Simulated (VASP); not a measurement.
# Rb3ScCl6 (Fm-3m) in VASP: a series of runs

The runs below take Rb3ScCl6 through single point, with r2SCAN.

Everything below comes from runs of VASP 6.6.1. Logs are shortened: lines on timing, memory, paths and dates and some standing lists are left out, and cuts for length are marked.

## (1) The cell of the first run

It takes space group Fm-3m (No. 225, cubic). Conventional cell: a = 11.076 Å, b = 11.076 Å, c = 11.076 Å, α = 90.00°, β = 90.00°, γ = 90.00°. Rb (site symmetry -43m) has 12 Cl at 3.93 Å and 4 Rb at 4.80 Å and 4 Sc at 4.80 Å within 5.2 Å. Rb (site symmetry m-3m) has 6 Cl at 3.06 Å within 4.0 Å. Within 3.3 Å of Sc (site symmetry m-3m) lie 6 Cl at 2.48 Å. Within 3.3 Å of Cl (site symmetry 4mm) lie 1 Sc at 2.48 Å and 1 Rb at 3.06 Å.

## (2) Single point, r2SCAN

POSCAR reads:

```
Rb3ScCl6
1.0
    0.0000000000      5.5377931488      5.5377931488
    5.5377931488      0.0000000000      5.5377931488
    5.5377931488      5.5377931488      0.0000000000
Rb Sc Cl
3 1 6
Direct
    0.2500000000      0.2500000000      0.2500000000
    0.7500000000      0.7500000000      0.7500000000
    0.5000000000      0.5000000000      0.5000000000
    0.0000000000      0.0000000000      0.0000000000
    0.2239680011      0.7760319989      0.7760319989
    0.7760319989      0.2239680011      0.7760319989
    0.7760319989      0.2239680011      0.2239680011
    0.2239680011      0.7760319989      0.2239680011
    0.7760319989      0.7760319989      0.2239680011
    0.2239680011      0.2239680011      0.7760319989
```

INCAR.step1 reads:

```
SYSTEM = Rb3ScCl6
  PREC = Accurate
  ENCUT = 520
  ISMEAR = -1
  SIGMA = 0.02
  LREAL = .False.
  LASPH = .True.
  NELM = 60
  NBANDS = 51
  GGA = PE
  ALGO = Normal
  EDIFF = 1E-4
  LWAVE = .True.
  LCHARG = .False.
```

INCAR.step2 reads:

```
SYSTEM = Rb3ScCl6
  PREC = Accurate
  ENCUT = 520
  EDIFF = 1E-6
  ISMEAR = -1
  SIGMA = 0.02
  LREAL = .False.
  LASPH = .True.
  NELM = 60
  ALGO = Normal
  ISIF = 2
  LWAVE = .False.
  LCHARG = .True.
  METAGGA = R2SCAN
  LMIXTAU = .True.
  LELF = .True.
  LVHAR = .True.
  NBANDS = 51
  ISTART = 1
```

KPOINTS reads:

```
Automatic mesh
0
Gamma
  4 4 4
  0 0 0
```

Potentials or basis: VASP PAW PBE potentials, release 64 (Rb_sv, Sc_sv, Cl).

Command:

```sh
> cat potpaw_PBE.64/Rb_sv/POTCAR potpaw_PBE.64/Sc_sv/POTCAR potpaw_PBE.64/Cl/POTCAR > POTCAR
> cp INCAR.step1 INCAR
> mpirun -np 1 vasp_std > vasp.out
> cp INCAR.step2 INCAR
> mpirun -np 1 vasp_std > vasp.out
```

OUTCAR:

```text
SYSTEM = Rb3ScCl6
   PREC = Accurate
   ENCUT = 520
   EDIFF = 1E-6
   ISMEAR = -1
   LREAL = .False.
   LASPH = .True.
   NELM = 60
   ISIF = 2
   METAGGA = R2SCAN
   ISTART = 1

 ion  position               nearest neighbor table
   1  0.250  0.250  0.250-   6 3.93   7 3.93   9 3.93   5 3.93   8 3.93   9 3.93   5 3.93   6 3.93
                            10 3.93   7 3.93   8 3.93  10 3.93   3 4.80   3 4.80   3 4.80   3 4.80
   2  0.750  0.750  0.750-   5 3.93   6 3.93   9 3.93   7 3.93   8 3.93   9 3.93   6 3.93   7 3.93
                            10 3.93   5 3.93   8 3.93  10 3.93   3 4.80   3 4.80   3 4.80   3 4.80
   3  0.500  0.500  0.500-   5 3.06   6 3.06   7 3.06   8 3.06   9 3.06  10 3.06   1 4.80   1 4.80
                             1 4.80   2 4.80   1 4.80   2 4.80   2 4.80   2 4.80
   4  0.000  0.000  0.000-   5 2.48   6 2.48   7 2.48   8 2.48   9 2.48  10 2.48
   5  0.224  0.776  0.776-   4 2.48   3 3.06   2 3.93   2 3.93   1 3.93   1 3.93
   6  0.776  0.224  0.776-   4 2.48   3 3.06   2 3.93   2 3.93   1 3.93   1 3.93
   7  0.776  0.224  0.224-   4 2.48   3 3.06   1 3.93   2 3.93   2 3.93   1 3.93
   8  0.224  0.776  0.224-   4 2.48   3 3.06   1 3.93   2 3.93   2 3.93   1 3.93
   9  0.776  0.776  0.224-   4 2.48   3 3.06   2 3.93   2 3.93   1 3.93   1 3.93
  10  0.224  0.224  0.776-   4 2.48   3 3.06   1 3.93   2 3.93   2 3.93   1 3.93

  LATTYP: Found a face centered cubic cell.
 ALAT       =    11.0755862976

  Lattice vectors:

 A1 = (   0.0000000000,   5.5377931488,   5.5377931488)
 A2 = (   5.5377931488,   0.0000000000,   5.5377931488)
 A3 = (   5.5377931488,   5.5377931488,   0.0000000000)

Analysis of symmetry for initial positions (statically):
=====================================================================
 Subroutine PRICEL returns:
 Original cell was already a primitive cell.

 Routine SETGRP: Setting up the symmetry group for a
 face centered cubic supercell.

 Subroutine GETGRP returns: Found 48 space group operations
 (whereof 48 operations were pure point group operations)
 out of a pool of 48 trial point group operations.

The static configuration has the point symmetry O_h .

Analysis of symmetry for dynamics (positions and initial velocities):
=====================================================================
 Subroutine PRICEL returns:
 Original cell was already a primitive cell.

 Routine SETGRP: Setting up the symmetry group for a
 face centered cubic supercell.

 Subroutine GETGRP returns: Found 48 space group operations
 (whereof 48 operations were pure point group operations)
 out of a pool of 48 trial point group operations.

The dynamic configuration has the point symmetry O_h .

 Subroutine INISYM returns: Found 48 space group operations
 (whereof 48 operations are pure point group operations),
 and found     1 'primitive' translations

----------------------------------------------------------------------------------------

                                     Primitive cell

  volume of cell :     339.6567

  direct lattice vectors                    reciprocal lattice vectors
     0.000000000  5.537793149  5.537793149    -0.090288674  0.090288674  0.090288674
     5.537793149  0.000000000  5.537793149     0.090288674 -0.090288674  0.090288674
     5.537793149  5.537793149  0.000000000     0.090288674  0.090288674 -0.090288674

  length of vectors
     7.831622177  7.831622177  7.831622177     0.156384571  0.156384571  0.156384571

  position of ions in fractional coordinates (direct lattice)
     0.250000000  0.250000000  0.250000000
     0.750000000  0.750000000  0.750000000
     0.500000000  0.500000000  0.500000000
     0.000000000  0.000000000  0.000000000
     0.223968001  0.776031999  0.776031999
     0.776031999  0.223968001  0.776031999
     0.776031999  0.223968001  0.223968001
     0.223968001  0.776031999  0.223968001
     0.776031999  0.776031999  0.223968001
     0.223968001  0.223968001  0.776031999

  ion indices of the primitive-cell ions
   primitive index   ion index
                 1           1
                 2           2
                 3           3
                 4           4
                 5           5
                 6           6
                 7           7
                 8           8
                 9           9
                10          10

----------------------------------------------------------------------------------------

 KPOINTS: Automatic mesh

Automatic generation of k-mesh.
 Grid dimensions read from file:
 generate k-points for:    4    4    4

 Generating k-lattice:

  Cartesian coordinates                     Fractional coordinates (reciprocal lattice)
    -0.022572168  0.022572168  0.022572168     0.250000000  0.000000000  0.000000000
     0.022572168 -0.022572168  0.022572168     0.000000000  0.250000000  0.000000000
     0.022572168  0.022572168 -0.022572168     0.000000000  0.000000000  0.250000000

  Length of vectors
     0.039096143  0.039096143  0.039096143

  Shift w.r.t. Gamma in fractional coordinates (k-lattice)
     0.000000000  0.000000000  0.000000000

 Subroutine IBZKPT returns following result:
 ===========================================

 Found      8 irreducible k-points:

 Following reciprocal coordinates:
            Coordinates               Weight
  0.000000  0.000000  0.000000      1.000000
  0.250000  0.000000  0.000000      8.000000
  0.500000  0.000000  0.000000      4.000000
  0.250000  0.250000  0.000000      6.000000
  0.500000  0.250000  0.000000     24.000000
 -0.250000  0.250000  0.000000     12.000000
  0.500000  0.500000  0.000000      3.000000
 -0.250000  0.500000  0.250000      6.000000
   k-points           NKPTS =      8   k-points in BZ     NKDIM =      8   number of bands    NBANDS=     51
   number of dos      NEDOS =    301   number of ions     NIONS =     10
   total plane-waves  NPLWV = 216000
   dimension x,y,z NGX =    60 NGY =   60 NGZ =   60
   dimension x,y,z NGXF=   120 NGYF=  120 NGZF=  120
   ions per type =               3   1   6
   NGX,Y,Z   is equivalent  to a cutoff of  12.74, 12.74, 12.74 a.u.
   NGXF,Y,Z  is equivalent  to a cutoff of  25.47, 25.47, 25.47 a.u.
 SYSTEM =  Rb3ScCl6
   PREC   = accura    normal or accurate (medium, high low for compatibility)
   ISTART =      1    job   : 0-new  1-cont  2-samecut
   ICHARG =      0    charge: 1-file 2-atom 10-const
   ISPIN  =      1    spin polarized calculation?
   LNONCOLLINEAR =      F non collinear calculations
   LSORBIT =      F    spin-orbit coupling
   LASPH  =      T    aspherical Exc in radial PAW
   ENCUT  =  520.0 eV  38.22 Ry    6.18 a.u.  14.56 14.56 14.56*2*pi/ulx,y,z
   NELM   =     60;   NELMIN=  2; NELMDL=  0     # of ELM steps
   EDIFF  = 0.1E-05   stopping-criterion for ELM
   LREAL  =      F    real-space projection
   EDIFFG = 0.1E-04   stopping-criterion for IOM
   NSW    =      0    number of steps for IOM
   IBRION =     -1    ionic relax: 0-MD 1-quasi-New 2-CG
   NFREE  =      0    steps in history (QN), initial steepest desc. (CG)
   ISIF   =      2    stress and relaxation
   ISYM   =      2    0-nonsym 1-usesym 2-fastsym
   POTIM  = 0.5000    time-step for ionic-motion
   TEBEG  =    0.0;   TEEND  =   0.0 temperature during run
   PSTRESS=    0.0 pullay stress
   NELECT =      80.0000    total number of electrons
   NUPDOWN=      -1.0000    fix difference up-down
   EMIN   =  10.00;   EMAX   =-10.00  energy-range for DOS
   EFERMI =   0.00;   METHOD = LEGACY
   ISMEAR =    -1;   SIGMA  =   0.02  broadening in eV -4-tet -1-fermi 0-gaus
   EFERMI_NEDOS =   21; number of points for ismear=-14 and -15
   IALGO  =     38    algorithm
   IMIX   =      4    mixing-type and parameters
     AMIX     =   0.40;   BMIX     =  1.00
     AMIX_MAG =   1.60;   BMIX_MAG =  1.00
  volume/ion in A,a.u.               =      33.97       229.21
  Fermi-wavevector in a.u.,A,eV,Ry     =   1.011016  1.910544 13.907245  1.022154
  Thomas-Fermi vector in A             =   2.144040
   LORBIT       =      0    0 simple, 1 ext, 2 COOP (PROOUT), +10 PAW based schemes
   METAGGA = R2SCAN    functional components
   LHFCALC =     F    Hartree Fock is set to
   AEXX    =    0.0000 exact exchange contribution
   IVDW    =     0    specifies the selected vdW correction
   LEPSILON=     F    determine dielectric tensor
   LRPA    =     F    only Hartree local field effects (RPA)
 non-spin polarized calculation
  energy-cutoff  :      520.00
  volume of cell :      339.66
 maximum number of plane-waves:      9257
 NGX is ok and might be reduce to    60
   NGX = 29   NGY = 29   NGZ = 29

 number of electron      80.0000007 magnetization

 Free energy of the ion-electron system (eV)
  ---------------------------------------------------
  ext. energy  EPLUGINS =         0.00000000
  ---------------------------------------------------
  free energy    TOTEN  =      -112.54263386 eV

  energy without entropy =     -112.54263386  energy(sigma->0) =     -112.54263386

 E-fermi :  -1.2289     XC(G=0):  -7.7748

 val. band max:       -1.7456773169   @ k =   0.0000   0.0000   0.0000
 cond. band min:       2.8909950751   @ k =   0.5000   0.5000   0.0000
 fundamental gap:      4.6366723920
 Fermi energy:        -1.2288765097

 k-point     1 :       0.0000    0.0000    0.0000
  band No.  band energies     occupation
      1     -51.6145      2.00000
      2     -29.2555      2.00000
      3     -29.2555      2.00000
      4     -29.2554      2.00000
      5     -27.4208      2.00000
      6     -27.4198      2.00000
[... 43 lines left out ...]
     50       6.3160      0.00000
     51       6.3160      0.00000

 k-point     2 :       0.2500    0.0000    0.0000
  band No.  band energies     occupation
      1     -51.6145      2.00000
      2     -29.2555      2.00000
      3     -29.2555      2.00000
      4     -29.2554      2.00000
      5     -27.4207      2.00000
      6     -27.4200      2.00000
[... 43 lines left out ...]
     50       6.2403      0.00000
     51       6.5540      0.00000

 k-point     3 :       0.5000    0.0000    0.0000
  band No.  band energies     occupation
      1     -51.6145      2.00000
      2     -29.2555      2.00000
      3     -29.2555      2.00000
      4     -29.2554      2.00000
      5     -27.4203      2.00000
      6     -27.4203      2.00000
[... 43 lines left out ...]
     50       6.5222      0.00000
     51       6.6824      0.00000

 k-point     4 :       0.2500    0.2500    0.0000
  band No.  band energies     occupation
      1     -51.6145      2.00000
      2     -29.2555      2.00000
      3     -29.2555      2.00000
      4     -29.2554      2.00000
      5     -27.4206      2.00000
      6     -27.4200      2.00000
[... 43 lines left out ...]
     50       6.5534      0.00000
     51       6.5567      0.00000

 k-point     5 :       0.5000    0.2500    0.0000
  band No.  band energies     occupation
      1     -51.6145      2.00000
      2     -29.2555      2.00000
      3     -29.2555      2.00000
      4     -29.2554      2.00000
      5     -27.4204      2.00000
      6     -27.4202      2.00000
[... 43 lines left out ...]
     50       6.6084      0.00000
     51       6.8508      0.00000

 k-point     6 :      -0.2500    0.2500    0.0000
  band No.  band energies     occupation
      1     -51.6145      2.00000
      2     -29.2555      2.00000
      3     -29.2555      2.00000
      4     -29.2554      2.00000
      5     -27.4205      2.00000
      6     -27.4201      2.00000
[... 43 lines left out ...]
     50       6.4468      0.00000
     51       6.7217      0.00000

 k-point     7 :       0.5000    0.5000    0.0000
  band No.  band energies     occupation
      1     -51.6144      2.00000
      2     -29.2555      2.00000
      3     -29.2555      2.00000
      4     -29.2554      2.00000
      5     -27.4205      2.00000
      6     -27.4201      2.00000
[... 43 lines left out ...]
     50       6.9337      0.00000
     51       7.0032      0.00000

 k-point     8 :      -0.2500    0.5000    0.2500
  band No.  band energies     occupation
      1     -51.6145      2.00000
      2     -29.2555      2.00000
      3     -29.2555      2.00000
      4     -29.2554      2.00000
      5     -27.4203      2.00000
      6     -27.4203      2.00000
[... 43 lines left out ...]
     50       6.8166      0.00000
     51       6.8181      0.00000

------------------------ aborting loop because EDIFF is reached ----------------------------------------

  FORCE on cell =-STRESS in cart. coord.  units (eV):
  Direction    XX          YY          ZZ          XY          YZ          ZX
  --------------------------------------------------------------------------------------
  -------------------------------------------------------------------------------------
  Total        0.0559387      0.0559387      0.0559387     -0.0000000      0.0000000      0.0000000
  in kB        0.2638655      0.2638655      0.2638655     -0.0000000      0.0000000      0.0000000
  external PRESSURE =       0.2638655 kB  Pullay stress =       0.0000000 kB

 VOLUME and BASIS-vectors are now :
 -----------------------------------------------------------------------------
  energy-cutoff  :      520.00
  volume of cell :      339.66
      direct lattice vectors                 reciprocal lattice vectors
     0.000000000  5.537793149  5.537793149    -0.090288674  0.090288674  0.090288674
     5.537793149  0.000000000  5.537793149     0.090288674 -0.090288674  0.090288674
     5.537793149  5.537793149  0.000000000     0.090288674  0.090288674 -0.090288674

 POSITION                                       TOTAL-FORCE (eV/Angst)
 -----------------------------------------------------------------------------------
      2.76890      2.76890      2.76890        -0.000000      0.000000      0.000000
      8.30669      8.30669      8.30669        -0.000000     -0.000000      0.000000
      5.53779      5.53779      5.53779        -0.000000     -0.000000      0.000000
      0.00000      0.00000      0.00000        -0.000000     -0.000000      0.000000
      8.59501      5.53779      5.53779        -0.028820     -0.000000      0.000000
      5.53779      8.59501      5.53779        -0.000000     -0.028820      0.000000
      2.48058      5.53779      5.53779         0.028820     -0.000000      0.000000
      5.53779      2.48058      5.53779        -0.000000      0.028820      0.000000
      5.53779      5.53779      8.59501        -0.000000     -0.000000     -0.028820
      5.53779      5.53779      2.48058        -0.000000     -0.000000      0.028820
 -----------------------------------------------------------------------------------
    total drift:                               -0.000000     -0.000000      0.000000

  FREE ENERGIE OF THE ION-ELECTRON SYSTEM (eV)
  ---------------------------------------------------
  free  energy   TOTEN  =      -112.5426338637 eV

  energy  without entropy=     -112.5426338637  energy(sigma->0) =     -112.54263386
```

Wall time 5 min (1 thread of Intel Xeon 6975P-C (Granite Rapids), shared host); peak memory 0.59 GiB.

Results:

```
Free energy            : -112.5426 eV
Pressure               : 0.0 GPa
Largest force          : 0.029 eV/Å
Band gap on the k mesh : 4.64 eV (least direct gap 4.65 eV)
```

Forces in eV/Å, atoms in the order of the input:
```
Rb   0.000  0.000  0.000
Rb   0.000  0.000  0.000
Rb   0.000  0.000  0.000
Sc   0.000  0.000  0.000
Cl  -0.029  0.000  0.000
Cl   0.000 -0.029  0.000
Cl   0.029  0.000  0.000
Cl   0.000  0.029  0.000
Cl   0.000  0.000 -0.029
Cl   0.000  0.000  0.029
```

Caveat: the PAW data sets were made with another functional, which shifts forces and pressure a little. A k mesh can miss the band edges.

## (3) Single point, r2SCAN

This run uses another cell than the first one, of 31.93 Å³/atom.

POSCAR reads:

```
Rb3ScCl6
1.0
    0.0000000000      5.4247452400      5.4247452400
    5.4247452400      0.0000000000      5.4247452400
    5.4247452400      5.4247452400      0.0000000000
Rb Sc Cl
3 1 6
Direct
    0.2500000000      0.2500000000      0.2500000000
    0.7500000000      0.7500000000      0.7500000000
    0.5000000000      0.5000000000      0.5000000000
    0.0000000000      0.0000000000      0.0000000000
    0.2263907984      0.7736092016      0.7736092016
    0.7736092016      0.2263907984      0.7736092016
    0.7736092016      0.2263907984      0.2263907984
    0.2263907984      0.7736092016      0.2263907984
    0.7736092016      0.7736092016      0.2263907984
    0.2263907984      0.2263907984      0.7736092016
```

INCAR.step1 reads:

```
SYSTEM = Rb3ScCl6
PREC = Accurate ; ENCUT = 520
ISMEAR = -1 ; SIGMA = 0.02
LREAL = .False. ; LASPH = .True.
NELM = 100 ; NBANDS = 51
GGA = PE ; ALGO = Normal
EDIFF = 1E-4 ; LWAVE = .True.
LCHARG = .False.
```

INCAR.step2 reads:

```
SYSTEM = Rb3ScCl6
PREC = Accurate ; ENCUT = 520
EDIFF = 1E-6 ; ISMEAR = -1
SIGMA = 0.02 ; LREAL = .False.
LASPH = .True. ; NELM = 100
ALGO = Normal ; ISIF = 2
LWAVE = .False. ; LCHARG = .False.
METAGGA = R2SCAN ; LMIXTAU = .True.
NBANDS = 51 ; ISTART = 1
```

KPOINTS reads:

```
regular mesh
0
Gamma
  6 6 6
  0 0 0
```

Potentials or basis: VASP PAW PBE potentials, release 64 (Rb_sv, Sc_sv, Cl).

Command:

```sh
> cat potpaw_PBE.64/Rb_sv/POTCAR potpaw_PBE.64/Sc_sv/POTCAR potpaw_PBE.64/Cl/POTCAR > POTCAR
> cp INCAR.step1 INCAR
> mpirun -np 1 vasp_std > vasp.out
> cp INCAR.step2 INCAR
> mpirun -np 1 vasp_std > vasp.out
```

It took 8.9 min on 1 thread of Intel Xeon 6975P-C (Granite Rapids), shared host; peak memory 0.66 GiB.

The run converged. Its results:

* Free energy: -112.4544 eV
* Pressure: 1.4 GPa
* Largest force: 0.026 eV/Å
* Band gap on the k mesh: 4.71 eV (least direct gap 4.72 eV)

Forces in eV/Å, atoms in the order of the input:
```
Rb   0.000  0.000  0.000
Rb   0.000  0.000  0.000
Rb   0.000  0.000  0.000
Sc   0.000  0.000  0.000
Cl  -0.026  0.000  0.000
Cl   0.000 -0.026  0.000
Cl   0.026  0.000  0.000
Cl   0.000  0.026  0.000
Cl   0.000  0.000 -0.026
Cl   0.000  0.000  0.026
```

Levels at points of the mesh, in eV from the valence-band top:
```tsv
k point	band 38	band 39	band 40	band 41	band 42	band 43
(0.00, 0.00, 0.00)	0.00	0.00	0.00	4.72	4.72	4.72
(0.50, 0.00, 0.00)	-0.20	-0.20	-0.15	4.84	4.91	4.91
(0.50, 0.50, 0.00)	-0.35	-0.35	-0.01	4.71	5.02	5.02
```

Caveat: the PAW data sets were made with another functional, which shifts forces and pressure a little. A k mesh can miss the band edges.
